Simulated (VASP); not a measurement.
# BaScO2F (P4/mmm) in VASP: notebook, part 2 of 2

VASP 6.6.1. Earlier steps stand in the parts before.

### Step 3. Single point, PBEsol (strain -0.080 along x and y, -0.040 along z)

INCAR reads:

```
PREC = Accurate
ENCUT = 520
EDIFF = 1E-7
ISMEAR = 0
SIGMA = 0.05
LREAL = False
LASPH = True
NELM = 80
ALGO = Normal
ISIF = 2
LWAVE = False
LCHARG = True
GGA = PS
LELF = True
LVHAR = True
NBANDS = 28
```

KPOINTS reads:

```
Automatic mesh
0
Gamma
  6 6 6
```

POSCAR reads:

```
BaScO2F
1.0
    3.8703912400      0.0000000000      0.0000000000
    0.0000000000      3.8703912400      0.0000000000
    0.0000000000      0.0000000000      4.0429564800
Ba Sc O F
1 1 2 1
Direct
    0.5000000000      0.5000000000      0.5000000000
    0.0000000000      0.0000000000      0.0000000000
    0.5000000000      0.0000000000      0.0000000000
    0.0000000000      0.5000000000      0.0000000000
    0.0000000000      0.0000000000      0.5000000000
```

Potentials or basis: VASP PAW PBE potentials, release 64 (Ba_sv, Sc_sv, O, F).

On the command line:

```sh
$ cat potpaw_PBE.64/Ba_sv/POTCAR potpaw_PBE.64/Sc_sv/POTCAR potpaw_PBE.64/O/POTCAR potpaw_PBE.64/F/POTCAR > POTCAR
$ mpirun -np 1 vasp_std > vasp.out
```

OUTCAR:

```text
PREC = Accurate
   ENCUT = 520
   EDIFF = 1E-7
   ISMEAR = 0
   LREAL = False
   LASPH = True
   NELM = 80
   ISIF = 2
   GGA = PS

 ion  position               nearest neighbor table
   1  0.500  0.500  0.500-   5 2.74   5 2.74   5 2.74   5 2.74   4 2.80   3 2.80   4 2.80   3 2.80
                             4 2.80   3 2.80   4 2.80   3 2.80   2 3.40   2 3.40   2 3.40   2 3.40
   2  0.000  0.000  0.000-   3 1.94   4 1.94   4 1.94   3 1.94   5 2.02   5 2.02   1 3.40   1 3.40
                             1 3.40   1 3.40   1 3.40   1 3.40   1 3.40   1 3.40
   3  0.500  0.000  0.000-   2 1.94   2 1.94   1 2.80   1 2.80   1 2.80   1 2.80
   4  0.000  0.500  0.000-   2 1.94   2 1.94   1 2.80   1 2.80   1 2.80   1 2.80
   5  0.000  0.000  0.500-   2 2.02   2 2.02   1 2.74   1 2.74   1 2.74   1 2.74

  LATTYP: Found a simple tetragonal cell.
 ALAT       =     3.8703912400
 C/A-ratio  =     1.0445859938

  Lattice vectors:

 A1 = (   3.8703912400,   0.0000000000,   0.0000000000)
 A2 = (   0.0000000000,   3.8703912400,   0.0000000000)
 A3 = (   0.0000000000,   0.0000000000,   4.0429564800)

Analysis of symmetry for initial positions (statically):
=====================================================================
 Subroutine PRICEL returns:
 Original cell was already a primitive cell.

 Routine SETGRP: Setting up the symmetry group for a
 simple tetragonal supercell.

 Subroutine GETGRP returns: Found 16 space group operations
 (whereof 16 operations were pure point group operations)
 out of a pool of 16 trial point group operations.

The static configuration has the point symmetry D_4h.

Analysis of symmetry for dynamics (positions and initial velocities):
=====================================================================
 Subroutine PRICEL returns:
 Original cell was already a primitive cell.

 Routine SETGRP: Setting up the symmetry group for a
 simple tetragonal supercell.

[... 125 lines left out ...]
   ISMEAR =     0;   SIGMA  =   0.05  broadening in eV -4-tet -1-fermi 0-gaus
   EFERMI_NEDOS =   21; number of points for ismear=-14 and -15
   IALGO  =     38    algorithm
   IMIX   =      4    mixing-type and parameters
     AMIX     =   0.40;   BMIX     =  1.00
     AMIX_MAG =   1.60;   BMIX_MAG =  1.00
  volume/ion in A,a.u.               =      12.11        81.74
  Fermi-wavevector in a.u.,A,eV,Ry     =   1.425690  2.694164 27.655109  2.032593
  Thomas-Fermi vector in A             =   2.546048
   LORBIT       =      0    0 simple, 1 ext, 2 COOP (PROOUT), +10 PAW based schemes
   GGA     = PS    functional components
   LHFCALC =     F    Hartree Fock is set to
   AEXX    =    0.0000 exact exchange contribution
   IVDW    =     0    specifies the selected vdW correction
   LEPSILON=     F    determine dielectric tensor
   LRPA    =     F    only Hartree local field effects (RPA)
 non-spin polarized calculation
 Gauss-broadening in eV      SIGMA  =   0.05
  energy-cutoff  :      520.00
  volume of cell :       60.56
 maximum number of plane-waves:      1652
 NGX is ok and might be reduce to    30
   NGX = 15   NGY = 15   NGZ = 15

 number of electron      40.0000007 magnetization

 Free energy of the ion-electron system (eV)
  ---------------------------------------------------
  ext. energy  EPLUGINS =         0.00000000
  ---------------------------------------------------
  free energy    TOTEN  =       -37.26477183 eV

  energy without entropy =      -37.26477183  energy(sigma->0) =      -37.26477183

 E-fermi :   4.6328     XC(G=0): -11.7209

 val. band max:        4.3165247197   @ k =   0.5000   0.5000   0.5000
 cond. band min:       7.4623707361   @ k =   0.0000   0.0000   0.0000
 fundamental gap:      3.1458460163
 Fermi energy:         4.6327888685

 k-point     1 :       0.0000    0.0000    0.0000
  band No.  band energies     occupation
      1     -42.4445      2.00000
      2     -22.0210      2.00000
      3     -21.6806      2.00000
      4     -21.3578      2.00000
      5     -21.3578      2.00000
      6     -20.2141      2.00000
[... 733 lines left out ...]
     27      12.7630      0.00000
     28      13.1575      0.00000

 [... further k-points ...]
[... 5 lines left out ...]
  --------------------------------------------------------------------------------------
  -------------------------------------------------------------------------------------
  Total       14.4444201     14.4444201      7.4872017      0.0000000      0.0000000      0.0000000
  in kB      382.1218656    382.1218656    198.0711915      0.0000000      0.0000000      0.0000000
  external PRESSURE =     320.7716409 kB  Pullay stress =       0.0000000 kB

 VOLUME and BASIS-vectors are now :
 -----------------------------------------------------------------------------
  energy-cutoff  :      520.00
  volume of cell :       60.56
      direct lattice vectors                 reciprocal lattice vectors
     3.870391240  0.000000000  0.000000000     0.258371813  0.000000000  0.000000000
     0.000000000  3.870391240  0.000000000     0.000000000  0.258371813  0.000000000
     0.000000000  0.000000000  4.042956480     0.000000000  0.000000000  0.247343746

 POSITION                                       TOTAL-FORCE (eV/Angst)
 -----------------------------------------------------------------------------------
      1.93520      1.93520      2.02148         0.000000      0.000000      0.000000
      0.00000      0.00000      0.00000         0.000000      0.000000      0.000000
      1.93520      0.00000      0.00000         0.000000      0.000000      0.000000
      0.00000      1.93520      0.00000         0.000000      0.000000      0.000000
      0.00000      0.00000      2.02148         0.000000      0.000000      0.000000
 -----------------------------------------------------------------------------------
    total drift:                                0.000000     -0.000000      0.000000

  FREE ENERGIE OF THE ION-ELECTRON SYSTEM (eV)
  ---------------------------------------------------
  free  energy   TOTEN  =       -37.2647718302 eV

  energy  without entropy=      -37.2647718302  energy(sigma->0) =      -37.26477183
```

stdout:

```text
POSCAR found type information on POSCAR BaScO F
 POSCAR found :  4 types and       5 ions
 scaLAPACK will be used
 -----------------------------------------------------------------------------
|                                                                             |
|                                                                             |
|     You enforced a specific xc type in the INCAR file but a different       |
|     I HOPE YOU KNOW WHAT YOU ARE DOING!                                     |
|                                                                             |
 -----------------------------------------------------------------------------

 LDA part: xc-table for (Slater+PW92), standard interpolation
 POSCAR, INCAR and KPOINTS ok, starting setup
 FFT: planning ... GRIDC
 FFT: planning ... GRID_SOFT
 FFT: planning ... GRID
 WAVECAR not read
 entering main loop
```

It took 34 s on 1 thread of Intel Xeon 6975P-C (Granite Rapids), shared host; peak memory 0.22 GiB.

Results:

* Free energy: -37.2648 eV
* Pressure: 32.1 GPa
* Band gap on the k mesh: 3.15 eV (least direct gap 3.36 eV)

Stress tensor (GPa, compression positive):
```
38.21  0.00  0.00
 0.00 38.21  0.00
 0.00  0.00 19.81
```

Levels at points of the mesh, in eV from the valence-band top:
| k point | band 18 | band 19 | band 20 | band 21 | band 22 | band 23 |
| --- | --- | --- | --- | --- | --- | --- |
| (0.00, 0.00, 0.00) | -1.30 | -0.21 | -0.21 | 3.15 | 3.15 | 3.20 |
| (0.50, 0.00, 0.00) | -2.27 | -2.05 | -0.80 | 3.79 | 5.07 | 6.01 |
| (0.50, 0.50, 0.00) | -3.45 | -3.45 | -0.10 | 4.89 | 6.01 | 6.01 |
| (0.00, 0.00, 0.50) | -2.66 | -0.30 | -0.30 | 4.19 | 4.86 | 4.86 |
| (0.50, 0.00, 0.50) | -1.35 | -1.12 | -0.88 | 4.48 | 5.87 | 6.31 |
| (0.50, 0.50, 0.50) | -1.73 | -1.73 | 0.00 | 4.68 | 5.78 | 5.78 |

Caveat: the cell differs from its parent crystal (strain -0.080 along x and y, -0.040 along z); the cell stands under pressure; the PAW data sets were made with another functional, which shifts forces and pressure a little; spin-orbit coupling is left out, which moves the levels of the heavy elements. A k mesh can miss the band edges.

### Step 4. Single point, PBEsol (strain -0.080 along x and y, +0.000 along z)

INCAR reads:

```
PREC     = Accurate       # precision mode
ENCUT    = 520            # plane-wave cutoff, eV
EDIFF    = 1E-6           # SCF threshold, eV
ISMEAR   = 0              # smearing method
SIGMA    = 0.05           # smearing width, eV
LREAL    = F              # projectors in reciprocal space
LASPH    = T              # aspherical terms in the spheres
NELM     = 100            # most SCF steps
ALGO     = Normal         # electronic algorithm
ISIF     = 2              # what is computed and relaxed
LWAVE    = F              # write WAVECAR
LCHARG   = F              # write CHGCAR
GGA      = PS             # functional
NBANDS   = 28             # bands
```

KPOINTS is that of step 3.

Changes to POSCAR since step 3:

```diff
@@ -4,3 +4,3 @@
     0.0000000000      3.8703912400      0.0000000000
-    0.0000000000      0.0000000000      4.0429564800
+    0.0000000000      0.0000000000      4.2114130000
 Ba Sc O F
```

On the command line:

```sh
$ cat potpaw_PBE.64/Ba_sv/POTCAR potpaw_PBE.64/Sc_sv/POTCAR potpaw_PBE.64/O/POTCAR potpaw_PBE.64/F/POTCAR > POTCAR
$ mpirun -np 1 vasp_std > vasp.out
```

Wall time 30 s (1 thread of Intel Xeon 6975P-C (Granite Rapids), shared host); peak memory 0.22 GiB.

The run converged. Its results:

* Free energy: -37.4627 eV
* Pressure: 24.2 GPa
* Band gap on the k mesh: 2.73 eV (least direct gap 3.02 eV)

Stress tensor (GPa, compression positive):
```
33.39  0.00  0.00
 0.00 33.39  0.00
 0.00  0.00  5.74
```

Levels at points of the mesh, in eV from the valence-band top:
```
           k point  band 16  band 17  band 18  band 19  band 20  band 21  band 22  band 23  band 24  band 25
(0.00, 0.00, 0.00)    -1.87    -1.73    -1.54    -0.29    -0.29     2.73     2.97     2.97     3.27     3.60
(0.50, 0.00, 0.00)    -2.54    -2.46    -2.35    -2.18    -0.89     3.64     4.66     5.66     5.88     6.21
(0.50, 0.50, 0.00)    -4.06    -3.79    -3.55    -3.55    -0.07     4.31     5.85     5.85     6.61     7.57
(0.00, 0.00, 0.50)    -2.66    -2.60    -2.60    -0.37    -0.37     4.10     4.48     4.48     4.80     5.09
(0.50, 0.00, 0.50)    -2.92    -2.57    -1.59    -1.33    -0.96     4.16     5.40     5.73     6.18     6.38
(0.50, 0.50, 0.50)    -3.78    -3.16    -2.03    -2.03     0.00     4.41     5.22     5.22     6.30     6.30
```

Caveat: the cell differs from its parent crystal (strain -0.080 along x and y, +0.000 along z); the cell stands under pressure; the PAW data sets were made with another functional, which shifts forces and pressure a little; spin-orbit coupling is left out, which moves the levels of the heavy elements.

### Step 5. Single point, PBEsol (strain -0.040 along x and y, -0.080 along z)

INCAR reads:

```
PREC     = Accurate       # precision mode
ENCUT    = 520            # plane-wave cutoff, eV
EDIFF    = 1E-6           # SCF threshold, eV
ISMEAR   = 0              # smearing method
SIGMA    = 0.05           # smearing width, eV
LREAL    = False          # projectors in reciprocal space
LASPH    = True           # aspherical terms in the spheres
NELM     = 100            # most SCF steps
ALGO     = Normal         # electronic algorithm
ISIF     = 2              # what is computed and relaxed
LWAVE    = False          # write WAVECAR
LCHARG   = False          # write CHGCAR
GGA      = PS             # functional
NBANDS   = 28             # bands
```

KPOINTS is that of step 4.

Changes to POSCAR since step 4:

```diff
@@ -2,5 +2,5 @@
 1.0
-    3.8703912400      0.0000000000      0.0000000000
-    0.0000000000      3.8703912400      0.0000000000
-    0.0000000000      0.0000000000      4.2114130000
+    4.0386691200      0.0000000000      0.0000000000
+    0.0000000000      4.0386691200      0.0000000000
+    0.0000000000      0.0000000000      3.8744999600
 Ba Sc O F
```

On the command line:

```sh
$ cat potpaw_PBE.64/Ba_sv/POTCAR potpaw_PBE.64/Sc_sv/POTCAR potpaw_PBE.64/O/POTCAR potpaw_PBE.64/F/POTCAR > POTCAR
$ mpirun -np 1 vasp_std > vasp.out
```

Wall time 29 s (1 thread of Intel Xeon 6975P-C (Granite Rapids), shared host); peak memory 0.22 GiB.

The run converged. Its results:

* Free energy: -37.7644 eV
* Pressure: 21.1 GPa
* Band gap on the k mesh: 3.38 eV (least direct gap 3.60 eV)

Stress tensor (GPa, compression positive):
```
17.37  0.00  0.00
 0.00 17.37  0.00
 0.00  0.00 28.59
```

Levels at points of the mesh, in eV from the valence-band top:
| k point | band 18 | band 19 | band 20 | band 21 | band 22 | band 23 |
| --- | --- | --- | --- | --- | --- | --- |
| (0.00, 0.00, 0.00) | -0.92 | -0.22 | -0.22 | 3.38 | 3.38 | 3.40 |
| (0.50, 0.00, 0.00) | -1.71 | -1.54 | -0.90 | 3.83 | 5.37 | 5.57 |
| (0.50, 0.50, 0.00) | -2.68 | -2.68 | -0.15 | 5.44 | 5.59 | 5.59 |
| (0.00, 0.00, 0.50) | -2.34 | -0.37 | -0.37 | 4.09 | 5.12 | 5.12 |
| (0.50, 0.00, 0.50) | -0.99 | -0.96 | -0.75 | 4.70 | 5.84 | 6.09 |
| (0.50, 0.50, 0.50) | -1.09 | -1.09 | 0.00 | 4.77 | 6.20 | 6.20 |

Caveat: the cell differs from its parent crystal (strain -0.040 along x and y, -0.080 along z); the cell stands under pressure; the PAW data sets were made with another functional, which shifts forces and pressure a little; spin-orbit coupling is left out, which moves the levels of the heavy elements. A k mesh can miss the band edges.

### Step 6. Single point, PBEsol (strain -0.080 along x and y, +0.040 along z)

INCAR reads:

```
SYSTEM = BaScO2F
PREC = Accurate
ENCUT = 520
EDIFF = 1E-6
ISMEAR = 0
SIGMA = 0.05
LREAL = .False.
LASPH = .True.
NELM = 60
ALGO = Normal
ISIF = 2
LWAVE = .False.
LCHARG = .False.
GGA = PS
NBANDS = 28
```

KPOINTS reads:

```
regular mesh
0
Gamma
  6 6 6
  0 0 0
```

Changes to POSCAR since step 5:

```diff
@@ -2,5 +2,5 @@
 1.0
-    4.0386691200      0.0000000000      0.0000000000
-    0.0000000000      4.0386691200      0.0000000000
-    0.0000000000      0.0000000000      3.8744999600
+    3.8703912400      0.0000000000      0.0000000000
+    0.0000000000      3.8703912400      0.0000000000
+    0.0000000000      0.0000000000      4.3798695200
 Ba Sc O F
```

Potentials or basis: VASP PAW PBE potentials, release 64 (Ba_sv, Sc_sv, O, F).

On the command line:

```sh
$ cat potpaw_PBE.64/Ba_sv/POTCAR potpaw_PBE.64/Sc_sv/POTCAR potpaw_PBE.64/O/POTCAR potpaw_PBE.64/F/POTCAR > POTCAR
$ mpirun -np 1 vasp_std > vasp.out
```

It took 31 s on 1 thread of Intel Xeon 6975P-C (Granite Rapids), shared host; peak memory 0.23 GiB.

It converged, with:

| Item | Value |
| --- | --- |
| Free energy | -37.4750 eV |
| Pressure | 18.3 GPa |
| Band gap on the k mesh | 2.30 eV (least direct gap 2.66 eV) |

Stress tensor (GPa, compression positive):
```
29.50  0.00  0.00
 0.00 29.50  0.00
 0.00  0.00 -3.98
```

Levels at points of the mesh, in eV from the valence-band top:
| k point | band 18 | band 19 | band 20 | band 21 | band 22 | band 23 |
| --- | --- | --- | --- | --- | --- | --- |
| (0.00, 0.00, 0.00) | -1.77 | -0.36 | -0.36 | 2.30 | 2.81 | 2.81 |
| (0.50, 0.00, 0.00) | -2.36 | -2.28 | -0.97 | 3.51 | 4.27 | 5.05 |
| (0.50, 0.50, 0.00) | -3.62 | -3.62 | -0.05 | 3.78 | 5.68 | 5.68 |
| (0.00, 0.00, 0.50) | -2.55 | -0.42 | -0.42 | 4.02 | 4.11 | 4.16 |
| (0.50, 0.00, 0.50) | -1.80 | -1.50 | -1.03 | 3.89 | 4.95 | 5.04 |
| (0.50, 0.50, 0.50) | -2.30 | -2.30 | 0.00 | 4.13 | 4.66 | 4.66 |

Caveat: the cell differs from its parent crystal (strain -0.080 along x and y, +0.040 along z); the cell stands under pressure; the PAW data sets were made with another functional, which shifts forces and pressure a little; spin-orbit coupling is left out, which moves the levels of the heavy elements.

### Step 7. The runs side by side

```tsv
cell	gap on the mesh (eV)	pressure (GPa)
a = 3.870, b = 3.870, c = 3.874 Å, 5 atoms	3.35	42.9
a = 3.870, b = 3.870, c = 4.043 Å, 5 atoms	3.15	32.1
a = 3.870, b = 3.870, c = 4.211 Å, 5 atoms	2.73	24.2
a = 4.039, b = 4.039, c = 3.874 Å, 5 atoms	3.38	21.1
a = 3.870, b = 3.870, c = 4.380 Å, 5 atoms	2.30	18.3
```

Alike in all rows: task single point; level PBEsol; potentials or basis VASP PAW PBE potentials, release 64 (Ba_sv, Sc_sv, O, F); no spin polarisation; k mesh 6 × 6 × 6; cutoff (eV) 520; smearing gaussian 0.05 eV.

Caveats: the cell stands under pressure; the PAW data sets were made with another functional, which shifts forces and pressure a little; spin-orbit coupling is left out, which moves the levels of the heavy elements.

Total energies depend on the potentials used, so only differences within one code and one set of settings carry meaning.
